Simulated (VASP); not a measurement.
# MoPt3 (Pm-3m) in VASP: notebook

The runs below take MoPt3 through single point, with PBEsol.

Program: VASP 6.6.1. These are calculated values, not measurements. Logs are shortened: lines on timing, memory, paths and dates and some standing lists are left out, and cuts for length are marked.

## 1. The cell of the first run

It takes space group Pm-3m (No. 221, cubic). The conventional cell has a = 3.980 Å, b = 3.980 Å, c = 3.980 Å, α = 90.00°, β = 90.00°, γ = 90.00°. Within 3.7 Å of Mo (site symmetry m-3m) lie 12 Pt at 2.81 Å. Within 3.7 Å of Pt (site symmetry 4/mmm) lie 4 Mo at 2.81 Å and 8 Pt at 2.81 Å.

## 2. Single point, PBEsol, collinear spin, ferromagnetic start

INCAR

```
SYSTEM = MoPt3
ALGO     = Normal         ! electronic algorithm
EDIFF    = 1E-6           ! SCF threshold, eV
ENCUT    = 520            ! plane-wave cutoff, eV
GGA      = PS             ! functional
ISIF     = 2              ! what is computed and relaxed
ISMEAR   = 0              ! smearing method
ISPIN    = 2              ! spin polarisation
LASPH    = .TRUE.         ! aspherical terms in the spheres
LCHARG   = .TRUE.         ! write CHGCAR
LELF     = .TRUE.         ! ELF
LMAXMIX  = 4              ! l up to which the mixer works
LORBIT   = 11             ! projections on sites
LREAL    = .FALSE.        ! projectors in reciprocal space
LVHAR    = .TRUE.       
LWAVE    = .FALSE.        ! write WAVECAR
MAGMOM   = 1 0 0 0        ! initial moments
NBANDS   = 34             ! bands
NELM     = 150            ! most SCF steps
PREC     = Accurate       ! precision mode
SIGMA    = 0.1            ! smearing width, eV
```

KPOINTS

```
k-points
0
G
  4 4 4
  0 0 0
```

POSCAR

```
MoPt3
1.0
    3.9795210000      0.0000000000      0.0000000000
    0.0000000000      3.9795210000      0.0000000000
    0.0000000000      0.0000000000      3.9795210000
Mo Pt
1 3
Direct
    0.0000000000      0.0000000000      0.0000000000
    0.5000000000      0.5000000000      0.0000000000
    0.5000000000      0.0000000000      0.5000000000
    0.0000000000      0.5000000000      0.5000000000
```

Potentials or basis: VASP PAW PBE potentials, release 64 (Mo_sv, Pt).

On the command line:

```
> cat potpaw_PBE.64/Mo_sv/POTCAR potpaw_PBE.64/Pt/POTCAR > POTCAR
> mpirun -np 1 vasp_std > vasp.out
```

OUTCAR:

```text
SYSTEM = MoPt3
   EDIFF = 1E-6
   ENCUT = 520
   GGA = PS
   ISIF = 2
   ISMEAR = 0
   ISPIN = 2
   LASPH = .TRUE.
   LORBIT = 11
   LREAL = .FALSE.
   NELM = 150
   PREC = Accurate

 ion  position               nearest neighbor table
   1  0.000  0.000  0.000-   2 2.81   3 2.81   4 2.81   3 2.81   4 2.81   2 2.81   4 2.81   4 2.81
                             2 2.81   3 2.81   3 2.81   2 2.81
   2  0.500  0.500  0.000-   1 2.81   3 2.81   4 2.81   3 2.81   4 2.81   1 2.81   3 2.81   3 2.81
                             1 2.81   4 2.81   4 2.81   1 2.81
   3  0.500  0.000  0.500-   1 2.81   2 2.81   4 2.81   1 2.81   2 2.81   2 2.81   4 2.81   2 2.81
                             1 2.81   4 2.81   1 2.81   4 2.81
   4  0.000  0.500  0.500-   1 2.81   2 2.81   3 2.81   1 2.81   2 2.81   1 2.81   3 2.81   1 2.81
                             2 2.81   3 2.81   2 2.81   3 2.81

  LATTYP: Found a simple cubic cell.
 ALAT       =     3.9795210000

  Lattice vectors:

 A1 = (   3.9795210000,   0.0000000000,   0.0000000000)
 A2 = (   0.0000000000,   3.9795210000,   0.0000000000)
 A3 = (   0.0000000000,   0.0000000000,   3.9795210000)

Analysis of symmetry for initial positions (statically):
=====================================================================
 Subroutine PRICEL returns:
 Original cell was already a primitive cell.

 Routine SETGRP: Setting up the symmetry group for a
 simple cubic supercell.

 Subroutine GETGRP returns: Found 48 space group operations
 (whereof 48 operations were pure point group operations)
 out of a pool of 48 trial point group operations.

The static configuration has the point symmetry O_h .

Analysis of symmetry for dynamics (positions and initial velocities):
=====================================================================
 Subroutine PRICEL returns:
 Original cell was already a primitive cell.

 Routine SETGRP: Setting up the symmetry group for a
 simple cubic supercell.

 Subroutine GETGRP returns: Found 48 space group operations
 (whereof 48 operations were pure point group operations)
 out of a pool of 48 trial point group operations.

The dynamic configuration has the point symmetry O_h .

Analysis of structural, dynamic, and magnetic symmetry:
=====================================================================
 Subroutine PRICEL returns:
 Original cell was already a primitive cell.

 Routine SETGRP: Setting up the symmetry group for a
 simple cubic supercell.

 Subroutine GETGRP returns: Found 48 space group operations
 (whereof 48 operations were pure point group operations)
 out of a pool of 48 trial point group operations.

The overall configuration has the point symmetry O_h .

 Subroutine INISYM returns: Found 48 space group operations
 (whereof 48 operations are pure point group operations),
 and found     1 'primitive' translations

----------------------------------------------------------------------------------------

                                     Primitive cell

  volume of cell :      63.0220

  direct lattice vectors                    reciprocal lattice vectors
     3.979521000  0.000000000  0.000000000     0.251286524  0.000000000  0.000000000
     0.000000000  3.979521000  0.000000000     0.000000000  0.251286524  0.000000000
     0.000000000  0.000000000  3.979521000     0.000000000  0.000000000  0.251286524

  length of vectors
     3.979521000  3.979521000  3.979521000     0.251286524  0.251286524  0.251286524

  position of ions in fractional coordinates (direct lattice)
     0.000000000  0.000000000  0.000000000
     0.500000000  0.500000000  0.000000000
     0.500000000  0.000000000  0.500000000
     0.000000000  0.500000000  0.500000000

  ion indices of the primitive-cell ions
   primitive index   ion index
                 1           1
                 2           2
                 3           3
                 4           4

----------------------------------------------------------------------------------------

 KPOINTS: k-points

Automatic generation of k-mesh.
 Grid dimensions read from file:
 generate k-points for:    4    4    4

 Generating k-lattice:

  Cartesian coordinates                     Fractional coordinates (reciprocal lattice)
     0.062821631  0.000000000  0.000000000     0.250000000  0.000000000  0.000000000
     0.000000000  0.062821631  0.000000000     0.000000000  0.250000000  0.000000000
     0.000000000  0.000000000  0.062821631     0.000000000  0.000000000  0.250000000

  Length of vectors
     0.062821631  0.062821631  0.062821631

  Shift w.r.t. Gamma in fractional coordinates (k-lattice)
     0.000000000  0.000000000  0.000000000

 Subroutine IBZKPT returns following result:
 ===========================================

 Found     10 irreducible k-points:

 Following reciprocal coordinates:
            Coordinates               Weight
  0.000000  0.000000  0.000000      1.000000
  0.250000  0.000000  0.000000      6.000000
  0.500000  0.000000  0.000000      3.000000
  0.250000  0.250000  0.000000     12.000000
  0.500000  0.250000  0.000000     12.000000
  0.500000  0.500000  0.000000      3.000000
  0.250000  0.250000  0.250000      8.000000
  0.500000  0.250000  0.250000     12.000000
  0.500000  0.500000  0.250000      6.000000
  0.500000  0.500000  0.500000      1.000000
   k-points           NKPTS =     10   k-points in BZ     NKDIM =     10   number of bands    NBANDS=     34
   number of dos      NEDOS =    301   number of ions     NIONS =      4
   total plane-waves  NPLWV =  27000
   dimension x,y,z NGX =    30 NGY =   30 NGZ =   30
   dimension x,y,z NGXF=    60 NGYF=   60 NGZF=   60
   ions per type =               1   3
   NGX,Y,Z   is equivalent  to a cutoff of  12.53, 12.53, 12.53 a.u.
   NGXF,Y,Z  is equivalent  to a cutoff of  25.07, 25.07, 25.07 a.u.
 SYSTEM =  MoPt3
   PREC   = accura    normal or accurate (medium, high low for compatibility)
   ISTART =      0    job   : 0-new  1-cont  2-samecut
   ICHARG =      2    charge: 1-file 2-atom 10-const
   ISPIN  =      2    spin polarized calculation?
   LNONCOLLINEAR =      F non collinear calculations
   LSORBIT =      F    spin-orbit coupling
   LASPH  =      T    aspherical Exc in radial PAW
   ENCUT  =  520.0 eV  38.22 Ry    6.18 a.u.   7.40  7.40  7.40*2*pi/ulx,y,z
   NELM   =    150;   NELMIN=  2; NELMDL= -5     # of ELM steps
   EDIFF  = 0.1E-05   stopping-criterion for ELM
   LREAL  =      F    real-space projection
   EDIFFG = 0.1E-04   stopping-criterion for IOM
   NSW    =      0    number of steps for IOM
   IBRION =     -1    ionic relax: 0-MD 1-quasi-New 2-CG
   NFREE  =      0    steps in history (QN), initial steepest desc. (CG)
   ISIF   =      2    stress and relaxation
   ISYM   =      2    0-nonsym 1-usesym 2-fastsym
   POTIM  = 0.5000    time-step for ionic-motion
   TEBEG  =    0.0;   TEEND  =   0.0 temperature during run
   PSTRESS=    0.0 pullay stress
   NELECT =      44.0000    total number of electrons
   NUPDOWN=      -1.0000    fix difference up-down
   EMIN   =  10.00;   EMAX   =-10.00  energy-range for DOS
   EFERMI =   0.00;   METHOD = LEGACY
   ISMEAR =     0;   SIGMA  =   0.10  broadening in eV -4-tet -1-fermi 0-gaus
   EFERMI_NEDOS =   21; number of points for ismear=-14 and -15
   IALGO  =     38    algorithm
   IMIX   =      4    mixing-type and parameters
     AMIX     =   0.40;   BMIX     =  1.00
     AMIX_MAG =   1.60;   BMIX_MAG =  1.00
  volume/ion in A,a.u.               =      15.76       106.32
  Fermi-wavevector in a.u.,A,eV,Ry     =   1.452318  2.744482 28.697766  2.109226
  Thomas-Fermi vector in A             =   2.569713
   LORBIT       =     11    0 simple, 1 ext, 2 COOP (PROOUT), +10 PAW based schemes
   GGA     = PS    functional components
   LHFCALC =     F    Hartree Fock is set to
   AEXX    =    0.0000 exact exchange contribution
   IVDW    =     0    specifies the selected vdW correction
   LEPSILON=     F    determine dielectric tensor
   LRPA    =     F    only Hartree local field effects (RPA)
 spin polarized calculation
 Gauss-broadening in eV      SIGMA  =   0.10
  energy-cutoff  :      520.00
  volume of cell :       63.02
 maximum number of plane-waves:      1743
 NGX is ok and might be reduce to    30
   NGX = 15   NGY = 15   NGZ = 15

 number of electron      44.0000014 magnetization       0.1394142

 Free energy of the ion-electron system (eV)
  ---------------------------------------------------
  ext. energy  EPLUGINS =         0.00000000
  ---------------------------------------------------
  free energy    TOTEN  =       -33.08956029 eV

  energy without entropy =      -33.06778447  energy(sigma->0) =      -33.07867238

 E-fermi :  11.3847     XC(G=0): -13.4030

 val. band max:       11.3636852266   @ k =   0.2500   0.2500   0.0000
 cond. band min:      11.4343655322   @ k =   0.2500   0.2500   0.0000
 fundamental gap:      0.0706803055
 Fermi energy:        11.3847069240

 spin component 1

 k-point     1 :       0.0000    0.0000    0.0000
  band No.  band energies     occupation
      1     -50.2907      1.00000
      2     -24.3703      1.00000
      3     -24.3703      1.00000
      4     -24.3703      1.00000
      5       1.4650      1.00000
      6       4.3094      1.00000
[... 359 lines left out ...]
     33      24.5281      0.00000
     34      24.5281      0.00000
 Fermi energy:        11.3847069240

 spin component 2

 k-point     1 :       0.0000    0.0000    0.0000
  band No.  band energies     occupation
      1     -50.2184      1.00000
      2     -24.2915      1.00000
      3     -24.2915      1.00000
      4     -24.2915      1.00000
      5       1.4756      1.00000
      6       4.3374      1.00000
[... 359 lines left out ...]
     33      24.5464      0.00000
     34      24.5465      0.00000

------------------------ aborting loop because EDIFF is reached ----------------------------------------

  FORCE on cell =-STRESS in cart. coord.  units (eV):
  Direction    XX          YY          ZZ          XY          YZ          ZX
  --------------------------------------------------------------------------------------
  -------------------------------------------------------------------------------------
  Total       -5.1398476     -5.1398476     -5.1398476      0.0000000     -0.0000000      0.0000000
  in kB     -130.6677523   -130.6677523   -130.6677523      0.0000000     -0.0000000      0.0000000
  external PRESSURE =    -130.6677523 kB  Pullay stress =       0.0000000 kB

 VOLUME and BASIS-vectors are now :
 -----------------------------------------------------------------------------
  energy-cutoff  :      520.00
  volume of cell :       63.02
      direct lattice vectors                 reciprocal lattice vectors
     3.979521000  0.000000000  0.000000000     0.251286524  0.000000000  0.000000000
     0.000000000  3.979521000  0.000000000     0.000000000  0.251286524  0.000000000
     0.000000000  0.000000000  3.979521000     0.000000000  0.000000000  0.251286524

 POSITION                                       TOTAL-FORCE (eV/Angst)
 -----------------------------------------------------------------------------------
      0.00000      0.00000      0.00000         0.000000      0.000000      0.000000
      1.98976      1.98976      0.00000         0.000000      0.000000      0.000000
      1.98976      0.00000      1.98976         0.000000      0.000000      0.000000
      0.00000      1.98976      1.98976         0.000000      0.000000      0.000000
 -----------------------------------------------------------------------------------
    total drift:                                0.000000      0.000000     -0.000000

  FREE ENERGIE OF THE ION-ELECTRON SYSTEM (eV)
  ---------------------------------------------------
  free  energy   TOTEN  =       -33.0895602864 eV

  energy  without entropy=      -33.0677844742  energy(sigma->0) =      -33.07867238

 total charge

# of ion       s       p       d       tot
------------------------------------------
    1        2.304   6.146   3.739  12.189
    2        0.659   0.632   8.001   9.293
    3        0.659   0.632   8.001   9.293
    4        0.659   0.632   8.001   9.293
--------------------------------------------------
tot          4.282   8.042  27.743  40.067

 magnetization (x)

# of ion       s       p       d       tot
------------------------------------------
    1        0.002   0.002   0.108   0.111
    2       -0.000   0.001   0.004   0.005
    3       -0.000   0.001   0.004   0.005
    4       -0.000   0.001   0.004   0.005
--------------------------------------------------
tot          0.001   0.005   0.120   0.126
```

It took 1.8 min on 1 thread of Intel Xeon Platinum 8259CL at 2.50GHz (Skylake/Cascade Lake), shared host; peak memory 0.2 GiB.

Results:

* Free energy: -33.0896 eV
* Pressure: -13.1 GPa
* Net moment: 0.14 μB per cell
* Site moments: Mo +0.11; Pt +0.01 μB
* Valence electrons inside the program's atomic spheres: Mo 12.19; Pt 9.29

Caveat: the k points lie up to 0.39 Å⁻¹ apart; the PAW data sets were made with another functional, which shifts forces and pressure a little; spin-orbit coupling is left out, which moves the levels of the heavy elements.

## 3. Single point, PBEsol

This run uses another cell than the first one, of 18.59 Å³/atom, 1.180 times its volume.

INCAR

```
SYSTEM = MoPt3
PREC     = Accurate       ! precision mode
ENCUT    = 520            ! plane-wave cutoff, eV
EDIFF    = 1E-6           ! SCF threshold, eV
ISMEAR   = 0              ! smearing method
SIGMA    = 0.1            ! smearing width, eV
LREAL    = .False.        ! projectors in reciprocal space
LASPH    = .True.         ! aspherical terms in the spheres
NELM     = 80             ! most SCF steps
ALGO     = Fast           ! electronic algorithm
ISIF     = 2              ! what is computed and relaxed
LWAVE    = .False.        ! write WAVECAR
LCHARG   = .False.        ! write CHGCAR
GGA      = PS             ! functional
NBANDS   = 30             ! bands
```

KPOINTS

```
regular mesh
0
Gamma
  10 10 10
  0 0 0
```

POSCAR

```
MoPt3
1.0
    4.2052466152      0.0000000000      0.0000000000
    0.0000000000      4.2052466152      0.0000000000
    0.0000000000      0.0000000000      4.2052466152
Mo Pt
1 3
Direct
    0.0000000000      0.0000000000      0.0000000000
    0.5000000000      0.5000000000      0.0000000000
    0.5000000000      0.0000000000      0.5000000000
    0.0000000000      0.5000000000      0.5000000000
```

Potentials or basis: VASP PAW PBE potentials, release 64 (Mo_sv, Pt).

On the command line:

```
> cat potpaw_PBE.64/Mo_sv/POTCAR potpaw_PBE.64/Pt/POTCAR > POTCAR
> mpirun -np 1 vasp_std > vasp.out
```

Run time: 100 s. Hardware: 1 thread of Intel Xeon Platinum 8259CL at 2.50GHz (Skylake/Cascade Lake), shared host; peak memory 0.25 GiB.

Results (log left out):

```
Free energy            : -31.1751 eV
Pressure               : -36.3 GPa
Band gap on the k mesh : zero (band 22 reaches 9.43 eV, above the bottom of band 23 at 8.35 eV)
```

Levels at points of the mesh, in eV from the Fermi level:
```
           k point  band 20  band 21  band 22  band 23  band 24  band 25
(0.00, 0.00, 0.00)    -0.19     0.86     0.86     1.56     1.56     1.56
(0.50, 0.00, 0.00)    -1.17    -0.60    -0.60    -0.19     0.01     0.27
(0.50, 0.50, 0.00)    -1.88    -1.72    -0.22    -0.22    -0.15     0.93
(0.50, 0.50, 0.50)    -0.24    -0.05    -0.05    -0.05     0.68     0.68
```

Caveat: the PAW data sets were made with another functional, which shifts forces and pressure a little; spin-orbit coupling is left out, which moves the levels of the heavy elements.

## 4. Single point, PBEsol

This run uses another cell than the first one, of 12.60 Å³/atom, 0.800 times its volume.

INCAR

```
SYSTEM = MoPt3
PREC = Accurate ; ENCUT = 520
EDIFF = 1E-7 ; ISMEAR = 0
SIGMA = 0.1 ; LREAL = .False.
LASPH = .True. ; NELM = 60
ALGO = Fast ; ISIF = 2
LWAVE = .False. ; LCHARG = .False.
GGA = PS ; NBANDS = 30
```

KPOINTS is that of step 3.

POSCAR

```
MoPt3
1.0
    3.6942600473      0.0000000000      0.0000000000
    0.0000000000      3.6942600473      0.0000000000
    0.0000000000      0.0000000000      3.6942600473
Mo Pt
1 3
Direct
    0.0000000000      0.0000000000      0.0000000000
    0.5000000000      0.5000000000      0.0000000000
    0.5000000000      0.0000000000      0.5000000000
    0.0000000000      0.5000000000      0.5000000000
```

On the command line:

```
> cat potpaw_PBE.64/Mo_sv/POTCAR potpaw_PBE.64/Pt/POTCAR > POTCAR
> mpirun -np 1 vasp_std > vasp.out
```

It took 1.9 min on 1 thread of Intel Xeon Platinum 8259CL at 2.50GHz (Skylake/Cascade Lake), shared host; peak memory 0.2 GiB.

The run converged. Its results:

```
Free energy            : -31.2120 eV
Pressure               : 79.0 GPa
Band gap on the k mesh : zero (band 22 reaches 17.48 eV, above the bottom of band 23 at 15.27 eV)
```

Levels at points of the mesh, in eV from the Fermi level:
```csv
k point,band 19,band 20,band 21,band 22,band 23,band 24,band 25,band 26
"(0.00, 0.00, 0.00)",0.11,0.11,1.66,1.66,1.66,1.78,1.78,3.05
"(0.50, 0.00, 0.00)",-3.48,-1.79,-1.20,-1.20,-0.21,0.11,0.61,2.96
"(0.50, 0.50, 0.00)",-4.12,-3.11,-2.99,-0.50,-0.50,-0.50,1.97,1.97
"(0.50, 0.50, 0.50)",-0.72,-0.72,-0.54,-0.54,-0.54,1.49,1.49,1.49
```

Caveat: the PAW data sets were made with another functional, which shifts forces and pressure a little; spin-orbit coupling is left out, which moves the levels of the heavy elements.

(Part 1 of 2 ends here.)
